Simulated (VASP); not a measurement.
Wanted: the native input for a VASP 6.6.1 run.

| Quantity | Value |
| --- | --- |
| Task | md scan |
| Functional | PBE |
| Potentials or basis | VASP PAW PBE potentials, release 64 (Rb_sv, Br) |
| Cutoff | 220 eV |
| k mesh | 3 × 3 × 3 |
| Occupations | gaussian, width 0.03 eV |
| Spin | no spin polarisation |
| Mode name | optical mode at Gamma along [111] |
| Step ang | 0.04 |
| Start ang | -0.16 |
| Mode mass amu | 41.2961 |
| Ladder | scan |
| Ladder role | point |
| Ladder axis | step (A) |
| Ladder value | 0.04 |
| Further INCAR settings | ALGO = Normal; EDIFF = 1e-07; ISYM = 0; IBRION = 0; POTIM = 1; NSW = 9 |

The structure of RbBr lies in POSCAR:

```
RbBr
1.0
    0.0000000000      3.4270000000      3.4270000000
    3.4270000000      0.0000000000      3.4270000000
    3.4270000000      3.4270000000      0.0000000000
Rb Br
1 1
Direct
   -0.0065121189     -0.0065121189     -0.0065121189
    0.5069655646      0.5069655646      0.5069655646

    0.0111585158   0.0111585158   0.0111585158
   -0.0119354950  -0.0119354950  -0.0119354950
```

These files were run (other wordings do the same):

INCAR

```
GGA = PE ; PREC = Accurate
ENCUT = 220 ; EDIFF = 1E-7
ALGO = Normal ; LREAL = F
LASPH = T ; ISMEAR = 0
SIGMA = 0.03 ; ISYM = 0
LWAVE = F ; LCHARG = F
IBRION = 0 ; SMASS = -2
POTIM = 1 ; NSW = 9
NELMIN = 4 ; KPAR = 2
```

KPOINTS

```
Automatic mesh
0
Gamma
  3 3 3
  0 0 0
```

Potentials or basis: VASP PAW PBE potentials, release 64 (Rb_sv, Br).

Command:

```console
$ cat potpaw_PBE.64/Rb_sv/POTCAR potpaw_PBE.64/Br/POTCAR > POTCAR
$ mpirun -np 2 vasp_std > vasp.out
```

Run time: 13 s on 2 MPI ranks on Intel(R) Xeon(R) Platinum 8124M CPU @ 3.00GHz (Skylake/Cascade Lake), on a shared host, peak memory 0.13 GiB a rank.
